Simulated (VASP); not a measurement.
# BaIrO3 (Pm-3m) in VASP: single point with PBEsol

Aim: the single point of BaIrO3 with PBEsol.

All numbers are computed with VASP 6.6.1; they aren't measurements. Logs are shortened: lines on timing, memory, paths and dates and some standing lists are left out, and cuts for length are marked.

**1. The cell of the first run**

Symmetry: Pm-3m, No. 221, cubic system. Conventional cell: a = 3.961 Å, b = 3.961 Å, c = 3.961 Å, α = 90.00°, β = 90.00°, γ = 90.00°. Within 3.7 Å of Ba (site symmetry m-3m) lie 12 O at 2.80 Å and 8 Ir at 3.43 Å. Ir (site symmetry m-3m) has 6 O at 1.98 Å within 2.6 Å. Within 2.6 Å of O (site symmetry 4/mmm) lie 2 Ir at 1.98 Å.

**2. Single point, PBEsol (12.43 Å³/atom)**

Input file INCAR:

```
PREC     = Accurate       # precision mode
ENCUT    = 1340           # plane-wave cutoff, eV
EDIFF    = 1E-6           # SCF threshold, eV
ISMEAR   = 0              # smearing method
SIGMA    = 0.1            # smearing width, eV
LREAL    = F              # projectors in reciprocal space
LASPH    = T              # aspherical terms in the spheres
NELM     = 120            # most SCF steps
ALGO     = Normal         # electronic algorithm
ISIF     = 2              # what is computed and relaxed
LWAVE    = F              # write WAVECAR
LCHARG   = F              # write CHGCAR
GGA      = PS             # functional
NBANDS   = 30             # bands
GGA_COMPAT= F
```

Input file KPOINTS:

```
Automatic mesh
0
Gamma
  10 10 10
```

Input file POSCAR:

```
BaIrO3
1.0
    3.9608580077      0.0000000000      0.0000000000
    0.0000000000      3.9608580077      0.0000000000
    0.0000000000      0.0000000000      3.9608580077
Ba Ir O
1 1 3
Direct
    0.5000000000      0.5000000000      0.5000000000
    0.0000000000      0.0000000000      0.0000000000
    0.5000000000      0.0000000000      0.0000000000
    0.0000000000      0.5000000000      0.0000000000
    0.0000000000      0.0000000000      0.5000000000
```

Potentials or basis: VASP PAW PBE potentials, release 64 (Ba_sv, Ir_sv_GW, O_h).

Started as:

```
cat potpaw_PBE.64/Ba_sv/POTCAR potpaw_PBE.64/Ir_sv_GW/POTCAR potpaw_PBE.64/O_h/POTCAR > POTCAR
mpirun -np 1 vasp_std > vasp.out
```

OUTCAR:

```text
PREC = Accurate
   ENCUT = 1340
   EDIFF = 1E-6
   ISMEAR = 0
   LREAL = F
   LASPH = T
   NELM = 120
   ISIF = 2
   GGA = PS

 ion  position               nearest neighbor table
   1  0.500  0.500  0.500-   3 2.80   4 2.80   5 2.80   3 2.80   4 2.80   3 2.80   5 2.80   3 2.80
                             4 2.80   5 2.80   4 2.80   5 2.80   2 3.43   2 3.43   2 3.43   2 3.43
   2  0.000  0.000  0.000-   3 1.98   4 1.98   5 1.98   5 1.98   4 1.98   3 1.98   1 3.43   1 3.43
                             1 3.43   1 3.43   1 3.43   1 3.43   1 3.43   1 3.43
   3  0.500  0.000  0.000-   2 1.98   2 1.98   1 2.80   1 2.80   1 2.80   1 2.80
   4  0.000  0.500  0.000-   2 1.98   2 1.98   1 2.80   1 2.80   1 2.80   1 2.80
   5  0.000  0.000  0.500-   2 1.98   2 1.98   1 2.80   1 2.80   1 2.80   1 2.80

  LATTYP: Found a simple cubic cell.
 ALAT       =     3.9608580077

  Lattice vectors:

 A1 = (   3.9608580077,   0.0000000000,   0.0000000000)
 A2 = (   0.0000000000,   3.9608580077,   0.0000000000)
 A3 = (   0.0000000000,   0.0000000000,   3.9608580077)

Analysis of symmetry for initial positions (statically):
=====================================================================
 Subroutine PRICEL returns:
 Original cell was already a primitive cell.

 Routine SETGRP: Setting up the symmetry group for a
 simple cubic supercell.

 Subroutine GETGRP returns: Found 48 space group operations
 (whereof 48 operations were pure point group operations)
 out of a pool of 48 trial point group operations.

The static configuration has the point symmetry O_h .

Analysis of symmetry for dynamics (positions and initial velocities):
=====================================================================
 Subroutine PRICEL returns:
 Original cell was already a primitive cell.

 Routine SETGRP: Setting up the symmetry group for a
 simple cubic supercell.

 Subroutine GETGRP returns: Found 48 space group operations
 (whereof 48 operations were pure point group operations)
 out of a pool of 48 trial point group operations.

The dynamic configuration has the point symmetry O_h .

 Subroutine INISYM returns: Found 48 space group operations
 (whereof 48 operations are pure point group operations),
 and found     1 'primitive' translations

----------------------------------------------------------------------------------------

                                     Primitive cell

  volume of cell :      62.1395

  direct lattice vectors                    reciprocal lattice vectors
     3.960858008  0.000000000  0.000000000     0.252470550  0.000000000  0.000000000
     0.000000000  3.960858008  0.000000000     0.000000000  0.252470550  0.000000000
     0.000000000  0.000000000  3.960858008     0.000000000  0.000000000  0.252470550

  length of vectors
     3.960858008  3.960858008  3.960858008     0.252470550  0.252470550  0.252470550

  position of ions in fractional coordinates (direct lattice)
     0.500000000  0.500000000  0.500000000
     0.000000000  0.000000000  0.000000000
     0.500000000  0.000000000  0.000000000
     0.000000000  0.500000000  0.000000000
     0.000000000  0.000000000  0.500000000

  ion indices of the primitive-cell ions
   primitive index   ion index
                 1           1
                 2           2
                 3           3
                 4           4
                 5           5

----------------------------------------------------------------------------------------

 KPOINTS: Automatic mesh

Automatic generation of k-mesh.
 Grid dimensions read from file:
 generate k-points for:   10   10   10

 Generating k-lattice:

  Cartesian coordinates                     Fractional coordinates (reciprocal lattice)
     0.025247055  0.000000000  0.000000000     0.100000000  0.000000000  0.000000000
     0.000000000  0.025247055  0.000000000     0.000000000  0.100000000  0.000000000
     0.000000000  0.000000000  0.025247055     0.000000000  0.000000000  0.100000000

  Length of vectors
     0.025247055  0.025247055  0.025247055

  Shift w.r.t. Gamma in fractional coordinates (k-lattice)
     0.000000000  0.000000000  0.000000000

 Subroutine IBZKPT returns following result:
 ===========================================

 Found     56 irreducible k-points:

 Following reciprocal coordinates:
            Coordinates               Weight
  0.000000  0.000000  0.000000      1.000000
  0.100000  0.000000  0.000000      6.000000
  0.200000  0.000000  0.000000      6.000000
  0.300000  0.000000  0.000000      6.000000
  0.400000  0.000000  0.000000      6.000000
  0.500000  0.000000  0.000000      3.000000
[... 16 lines left out ...]
  0.200000  0.100000  0.100000     24.000000
  0.300000  0.100000  0.100000     24.000000
 [... further k-points ...]
   k-points           NKPTS =     56   k-points in BZ     NKDIM =     56   number of bands    NBANDS=     30
   number of dos      NEDOS =    301   number of ions     NIONS =      5
   total plane-waves  NPLWV = 110592
   dimension x,y,z NGX =    48 NGY =   48 NGZ =   48
   dimension x,y,z NGXF=    96 NGYF=   96 NGZF=   96
   ions per type =               1   1   3
   NGX,Y,Z   is equivalent  to a cutoff of  20.15, 20.15, 20.15 a.u.
   NGXF,Y,Z  is equivalent  to a cutoff of  40.29, 40.29, 40.29 a.u.
 SYSTEM =  unknown system
   PREC   = accura    normal or accurate (medium, high low for compatibility)
   ISTART =      0    job   : 0-new  1-cont  2-samecut
   ICHARG =      2    charge: 1-file 2-atom 10-const
   ISPIN  =      1    spin polarized calculation?
   LNONCOLLINEAR =      F non collinear calculations
   LSORBIT =      F    spin-orbit coupling
   LASPH  =      T    aspherical Exc in radial PAW
   ENCUT  = 1340.0 eV  98.49 Ry    9.92 a.u.  11.82 11.82 11.82*2*pi/ulx,y,z
   NELM   =    120;   NELMIN=  2; NELMDL= -5     # of ELM steps
   EDIFF  = 0.1E-05   stopping-criterion for ELM
   LREAL  =      F    real-space projection
   EDIFFG = 0.1E-04   stopping-criterion for IOM
   NSW    =      0    number of steps for IOM
   IBRION =     -1    ionic relax: 0-MD 1-quasi-New 2-CG
   NFREE  =      0    steps in history (QN), initial steepest desc. (CG)
   ISIF   =      2    stress and relaxation
   ISYM   =      2    0-nonsym 1-usesym 2-fastsym
   POTIM  = 0.5000    time-step for ionic-motion
   TEBEG  =    0.0;   TEEND  =   0.0 temperature during run
   PSTRESS=    0.0 pullay stress
   NELECT =      45.0000    total number of electrons
   NUPDOWN=      -1.0000    fix difference up-down
   EMIN   =  10.00;   EMAX   =-10.00  energy-range for DOS
   EFERMI =   0.00;   METHOD = LEGACY
   ISMEAR =     0;   SIGMA  =   0.10  broadening in eV -4-tet -1-fermi 0-gaus
   EFERMI_NEDOS =   21; number of points for ismear=-14 and -15
   IALGO  =     38    algorithm
   IMIX   =      4    mixing-type and parameters
     AMIX     =   0.40;   BMIX     =  1.00
     AMIX_MAG =   1.60;   BMIX_MAG =  1.00
  volume/ion in A,a.u.               =      12.43        83.87
  Fermi-wavevector in a.u.,A,eV,Ry     =   1.470132  2.778147 29.406118  2.161289
  Thomas-Fermi vector in A             =   2.585426
   LORBIT       =      0    0 simple, 1 ext, 2 COOP (PROOUT), +10 PAW based schemes
   GGA     = PS    functional components
   LHFCALC =     F    Hartree Fock is set to
   AEXX    =    0.0000 exact exchange contribution
   IVDW    =     0    specifies the selected vdW correction
   LEPSILON=     F    determine dielectric tensor
   LRPA    =     F    only Hartree local field effects (RPA)
 non-spin polarized calculation
 Gauss-broadening in eV      SIGMA  =   0.10
  energy-cutoff  :     1340.00
  volume of cell :       62.14
 maximum number of plane-waves:      6968
 NGX is ok and might be reduce to    48
   NGX = 23   NGY = 23   NGZ = 23

 number of electron      45.0000003 magnetization

 Free energy of the ion-electron system (eV)
  ---------------------------------------------------
  ext. energy  EPLUGINS =         0.00000000
  ---------------------------------------------------
  free energy    TOTEN  =       -35.92128422 eV

  energy without entropy =      -35.90234413  energy(sigma->0) =      -35.91181417

 E-fermi :   6.7036     XC(G=0): -12.1620

 val. band max:        6.6976526536   @ k =   0.5000   0.3000   0.1000
 cond. band min:       6.7166244139   @ k =   0.5000   0.3000   0.2000
 fundamental gap:      0.0189717603
 Fermi energy:         6.7035895666

 k-point     1 :       0.0000    0.0000    0.0000
  band No.  band energies     occupation
      1     -87.1527      2.00000
      2     -43.9280      2.00000
      3     -43.9280      2.00000
      4     -43.9280      2.00000
      5     -19.8347      2.00000
      6     -12.9835      2.00000
[... 22 lines left out ...]
     29      13.6071      0.00000
     30      13.6071      0.00000

 k-point     2 :       0.1000    0.0000    0.0000
  band No.  band energies     occupation
      1     -87.1527      2.00000
      2     -43.9289      2.00000
      3     -43.9280      2.00000
      4     -43.9280      2.00000
      5     -19.8198      2.00000
      6     -12.9843      2.00000
[... 22 lines left out ...]
     29      13.5503      0.00000
     30      13.7186      0.00000

 k-point     3 :       0.2000    0.0000    0.0000
  band No.  band energies     occupation
      1     -87.1527      2.00000
      2     -43.9314      2.00000
      3     -43.9279      2.00000
      4     -43.9279      2.00000
      5     -19.7802      2.00000
      6     -13.0191      2.00000
[... 22 lines left out ...]
     29      13.4045      0.00000
     30      13.9908      0.00000

 k-point     4 :       0.3000    0.0000    0.0000
  band No.  band energies     occupation
      1     -87.1527      2.00000
      2     -43.9344      2.00000
      3     -43.9277      2.00000
      4     -43.9277      2.00000
      5     -19.7301      2.00000
      6     -13.1066      2.00000
[... 616 lines left out ...]
     29      13.7258      0.00000
     30      13.8182      0.00000

 k-point    23 :       0.2000    0.1000    0.1000
  band No.  band energies     occupation
      1     -87.1527      2.00000
      2     -43.9313      2.00000
      3     -43.9287      2.00000
      4     -43.9287      2.00000
      5     -19.7543      2.00000
      6     -12.9649      2.00000
[... 22 lines left out ...]
     29      13.6857      0.00000
     30      14.0241      0.00000

 k-point    24 :       0.3000    0.1000    0.1000
  band No.  band energies     occupation
      1     -87.1527      2.00000
      2     -43.9342      2.00000
      3     -43.9286      2.00000
      4     -43.9285      2.00000
      5     -19.7075      2.00000
      6     -13.0184      2.00000
[... 22 lines left out ...]
     29      13.6821      0.00000
     30      14.1936      0.00000

 [... further k-points ...]

------------------------ aborting loop because EDIFF is reached ----------------------------------------

  FORCE on cell =-STRESS in cart. coord.  units (eV):
  Direction    XX          YY          ZZ          XY          YZ          ZX
  --------------------------------------------------------------------------------------
  -------------------------------------------------------------------------------------
  Total        2.9018259      2.9018259      2.9018259      0.0000000     -0.0000000      0.0000000
  in kB       74.8193825     74.8193825     74.8193825      0.0000000     -0.0000000      0.0000000
  external PRESSURE =      74.8193825 kB  Pullay stress =       0.0000000 kB

 VOLUME and BASIS-vectors are now :
 -----------------------------------------------------------------------------
  energy-cutoff  :     1340.00
  volume of cell :       62.14
      direct lattice vectors                 reciprocal lattice vectors
     3.960858008  0.000000000  0.000000000     0.252470550  0.000000000  0.000000000
     0.000000000  3.960858008  0.000000000     0.000000000  0.252470550  0.000000000
     0.000000000  0.000000000  3.960858008     0.000000000  0.000000000  0.252470550

 POSITION                                       TOTAL-FORCE (eV/Angst)
 -----------------------------------------------------------------------------------
      1.98043      1.98043      1.98043         0.000000      0.000000      0.000000
      0.00000      0.00000      0.00000         0.000000      0.000000      0.000000
      1.98043      0.00000      0.00000         0.000000      0.000000      0.000000
      0.00000      1.98043      0.00000         0.000000      0.000000      0.000000
      0.00000      0.00000      1.98043         0.000000      0.000000      0.000000
 -----------------------------------------------------------------------------------
    total drift:                                0.000000      0.000000      0.000000

  FREE ENERGIE OF THE ION-ELECTRON SYSTEM (eV)
  ---------------------------------------------------
  free  energy   TOTEN  =       -35.9212842162 eV

  energy  without entropy=      -35.9023441317  energy(sigma->0) =      -35.91181417
```

Wall time 2.9 min (1 thread of Intel Xeon 6975P-C (Granite Rapids), shared host); peak memory 0.64 GiB.

What came out:

- Free energy: -35.9213 eV
- Pressure: 7.5 GPa
- Band gap on the k mesh: zero (an odd number of electrons rules out a gap without spin polarisation)

Levels at points of the mesh, in eV from the Fermi level:
```
           k point  band 21  band 22  band 23  band 24  band 25  band 26
(0.00, 0.00, 0.00)    -2.54    -2.54    -2.54    -0.36    -0.36     3.09
(0.50, 0.00, 0.00)    -3.29    -0.35    -0.12    -0.12     2.45     5.22
(0.50, 0.50, 0.00)    -0.23    -0.23     0.24     0.87     5.96     6.03
(0.50, 0.50, 0.50)     0.79     0.79     0.79     4.66     4.66     4.66
```

Caveat: the cell stands under pressure; the PAW data sets were made with another functional, which shifts forces and pressure a little; spin-orbit coupling is left out, which moves the levels of the heavy elements; an odd number of electrons without spin polarisation forces a metal; a magnetic or distorted state may lie lower.
